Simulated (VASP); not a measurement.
# ErO (Pm-3m) in VASP: notebook, part 2 of 2

VASP 6.6.1. Earlier steps stand in the parts before.

**4. Relaxation of cell and atoms, PBE**

This run uses another cell than the first one, of 12.57 Å³/atom.

Contents of INCAR:

```
PREC = Accurate ; ENCUT = 600
EDIFF = 1E-7 ; ISMEAR = 0
SIGMA = 0.1 ; LREAL = False
LASPH = True ; NELM = 200
ALGO = Normal ; ISIF = 3
LWAVE = False ; LCHARG = False
GGA = PE ; IBRION = 2
NSW = 100 ; EDIFFG = -0.01
GGA_COMPAT = False ; NELMIN = 4
LMAXMIX = 6
```

Contents of KPOINTS:

```
regular mesh
0
Gamma
  18 18 18
```

Contents of POSCAR:

```
ErO
1.0
    2.9293745835      0.0000000000      0.0000000000
    0.0000000000      2.9293745835      0.0000000000
    0.0000000000      0.0000000000      2.9293745835
Er O
1 1
Direct
    0.5000000000      0.5000000000      0.5000000000
    0.0000000000      0.0000000000      0.0000000000
```

Potentials or basis: VASP PAW PBE potentials, release 64 (Er_3, O), 4f in core.

Started as:

```
> cat potpaw_PBE.64/Er_3/POTCAR potpaw_PBE.64/O/POTCAR > POTCAR
> mpirun -np 1 vasp_std > vasp.out
```

OUTCAR:

```text
PREC = Accurate
   ENCUT = 600
   EDIFF = 1E-7
   ISMEAR = 0
   LREAL = False
   LASPH = True
   NELM = 200
   ISIF = 3
   GGA = PE
   IBRION = 2
   NSW = 100
   EDIFFG = -0.01
   NELMIN = 4

 ion  position               nearest neighbor table
   1  0.500  0.500  0.500-   2 2.54   2 2.54   2 2.54   2 2.54   2 2.54   2 2.54   2 2.54   2 2.54

   2  0.000  0.000  0.000-   1 2.54   1 2.54   1 2.54   1 2.54   1 2.54   1 2.54   1 2.54   1 2.54

  LATTYP: Found a simple cubic cell.
 ALAT       =     2.9293745835

  Lattice vectors:

 A1 = (   2.9293745835,   0.0000000000,   0.0000000000)
 A2 = (   0.0000000000,   2.9293745835,   0.0000000000)
 A3 = (   0.0000000000,   0.0000000000,   2.9293745835)

Analysis of symmetry for initial positions (statically):
=====================================================================
 Subroutine PRICEL returns:
 Original cell was already a primitive cell.

 Routine SETGRP: Setting up the symmetry group for a
 simple cubic supercell.

 Subroutine GETGRP returns: Found 48 space group operations
 (whereof 48 operations were pure point group operations)
[... 177 lines left out ...]
      3     -17.6401      2.00000
      4     -13.5856      2.00000
      5       2.6888      2.00000
      6       2.6888      2.00000
      7       2.6888      2.00000
      8       4.9406      2.00000
      9       4.9406      2.00000
     10       7.1747      0.11232
     11      13.9206      0.00000
[... 309 lines left out ...]
 k-point    24 :       0.3333    0.1111    0.0000
  band No.  band energies     occupation
      1     -19.1472      2.00000
      2     -17.7235      2.00000
      3     -17.4846      2.00000
      4     -12.4726      2.00000
      5      -0.3250      2.00000
      6       1.9450      2.00000
      7       2.1843      2.00000
      8       6.2056      2.00000
      9       9.4306      0.00000
     10      10.8720      0.00000
     11      12.5982      0.00000

 [... further k-points ...]

------------------------ aborting loop because EDIFF is reached ----------------------------------------

  FORCE on cell =-STRESS in cart. coord.  units (eV):
  Direction    XX          YY          ZZ          XY          YZ          ZX
  --------------------------------------------------------------------------------------
  -------------------------------------------------------------------------------------
  Total       -0.0188186     -0.0188186     -0.0188186      0.0000000      0.0000000      0.0000000
  in kB       -1.1994266     -1.1994266     -1.1994266      0.0000000      0.0000000      0.0000000
  external PRESSURE =      -1.1994266 kB  Pullay stress =       0.0000000 kB

 VOLUME and BASIS-vectors are now :
 -----------------------------------------------------------------------------
  energy-cutoff  :      600.00
  volume of cell :       25.14
      direct lattice vectors                 reciprocal lattice vectors
     2.929374584  0.000000000  0.000000000     0.341369795  0.000000000  0.000000000
     0.000000000  2.929374584  0.000000000     0.000000000  0.341369795  0.000000000
     0.000000000  0.000000000  2.929374584     0.000000000  0.000000000  0.341369795

 POSITION                                       TOTAL-FORCE (eV/Angst)
 -----------------------------------------------------------------------------------
      1.46469      1.46469      1.46469         0.000000      0.000000      0.000000
      0.00000      0.00000      0.00000         0.000000      0.000000      0.000000
 -----------------------------------------------------------------------------------
    total drift:                                0.000000      0.000000     -0.000000

  FREE ENERGIE OF THE ION-ELECTRON SYSTEM (eV)
  ---------------------------------------------------
  free  energy   TOTEN  =       -13.6988047678 eV

  energy  without entropy=      -13.6931561222  energy(sigma->0) =      -13.69598044

 reached required accuracy - stopping structural energy minimisation
```

OSZICAR:

```text
N       E                     dE             d eps       ncg     rms          rms(c)
DAV:   1     0.512655533927E+02    0.51266E+02   -0.74446E+03  7055   0.163E+03
DAV:   2    -0.106609504729E+02   -0.61927E+02   -0.55626E+02  8323   0.443E+02
DAV:   3    -0.144240756443E+02   -0.37631E+01   -0.36303E+01  7801   0.102E+02
DAV:   4    -0.144855613924E+02   -0.61486E-01   -0.60345E-01  7729   0.691E+00
DAV:   5    -0.144873194628E+02   -0.17581E-02   -0.17012E-02  7579   0.559E-01    0.186E+01
DAV:   6    -0.136995520599E+02    0.78777E+00   -0.53299E+00  7696   0.260E+01    0.159E+01
DAV:   7    -0.136775533359E+02    0.21999E-01   -0.28870E-01  7799   0.551E+00    0.958E+00
DAV:   8    -0.136993425036E+02   -0.21789E-01   -0.35041E-02  7707   0.428E+00    0.710E-01
DAV:   9    -0.136988077889E+02    0.53471E-03   -0.47632E-03  6633   0.702E-01    0.406E-01
DAV:  10    -0.136988017429E+02    0.60460E-05   -0.54891E-04  7737   0.267E-01    0.282E-02
DAV:  11    -0.136988049827E+02   -0.32397E-05   -0.18446E-05  7588   0.543E-02    0.109E-02
DAV:  12    -0.136988047095E+02    0.27312E-06   -0.54692E-07  6916   0.856E-03    0.225E-03
DAV:  13    -0.136988047678E+02   -0.58241E-07   -0.86832E-09  3968   0.199E-03
   1 F= -.13698805E+02 E0= -.13695980E+02  d E =-.136988E+02
```

CONTCAR:

```text
ErO
   1.00000000000000
     2.9293745835000000    0.0000000000000000    0.0000000000000000
     0.0000000000000000    2.9293745835000000    0.0000000000000000
     0.0000000000000000    0.0000000000000000    2.9293745835000000
  Er              O
     1     1
Direct
     0.5000000000000000    0.5000000000000000    0.5000000000000000
     0.0000000000000000    0.0000000000000000    0.0000000000000000

  0.00000000E+00  0.00000000E+00  0.00000000E+00
  0.00000000E+00  0.00000000E+00  0.00000000E+00
```

Wall time 27 s (1 thread of Intel Xeon Platinum 8488C (Sapphire Rapids), shared host); peak memory 0.21 GiB.

Results:

- Free energy: -13.6988 eV
- Pressure after relaxing: -0.1 GPa
- Band gap on the k mesh: zero (an odd number of electrons rules out a gap without spin polarisation)

Final structure:
```yaml
crystal:
  lattice:
    - [2.92937, 0.00000, 0.00000]
    - [0.00000, 2.92937, 0.00000]
    - [0.00000, 0.00000, 2.92937]
  atoms:
    - { symbol: Er, position: [0.50000, 0.50000, 0.50000] }
    - { symbol: O, position: [0.00000, 0.00000, 0.00000] }
```

Levels at points of the mesh, in eV from the Fermi level:
| k point | band 5 | band 6 | band 7 | band 8 | band 9 | band 10 |
| --- | --- | --- | --- | --- | --- | --- |
| (0.00, 0.00, 0.00) | -4.37 | -4.37 | -4.37 | -2.12 | -2.12 | 0.11 |
| (0.50, 0.00, 0.00) | -8.30 | -5.13 | -5.13 | -0.88 | 3.41 | 5.71 |
| (0.50, 0.50, 0.00) | -5.90 | -5.90 | -4.22 | -0.84 | 0.56 | 3.43 |
| (0.50, 0.50, 0.50) | -7.93 | -7.93 | -7.93 | 4.86 | 4.86 | 4.86 |

Caveat: the relaxation stopped at its first step, so nothing moved; spin-orbit coupling is left out, which moves the levels of the heavy elements; the 4f electrons are frozen in the core, so they carry no moment and show no levels; an odd number of electrons without spin polarisation forces a metal; a magnetic or distorted state may lie lower; the run has no spin polarisation.

**5. The runs side by side**

| task | cell | k mesh | gap on the mesh (eV) | pressure (GPa) |
| --- | --- | --- | --- | --- |
| relaxation of cell and atoms | relaxed from a = 3.161 Å, 2 atoms | 6 × 6 × 6 | none | 0.4 |
| single point | a = 2.925 Å, 2 atoms | 18 × 18 × 18 | none | 0.6 |
| relaxation of cell and atoms | relaxed from a = 2.929 Å, 2 atoms | 18 × 18 × 18 | none | -0.1 |

Alike in all rows: level PBE; potentials or basis VASP PAW PBE potentials, release 64 (Er_3, O), 4f in core; no spin polarisation; cutoff (eV) 600; smearing gaussian 0.1 eV.

Caveats: spin-orbit coupling is left out, which moves the levels of the heavy elements; the 4f electrons are frozen in the core, so they carry no moment and show no levels; an odd number of electrons without spin polarisation forces a metal; a magnetic or distorted state may lie lower; the run has no spin polarisation; the volume moved by over 15 % at a fixed basis, so the end points are rough (at least some runs); the relaxation stopped at its first step, so nothing moved (at least some runs).

Absolute energies hang on the potentials; compare differences alone.
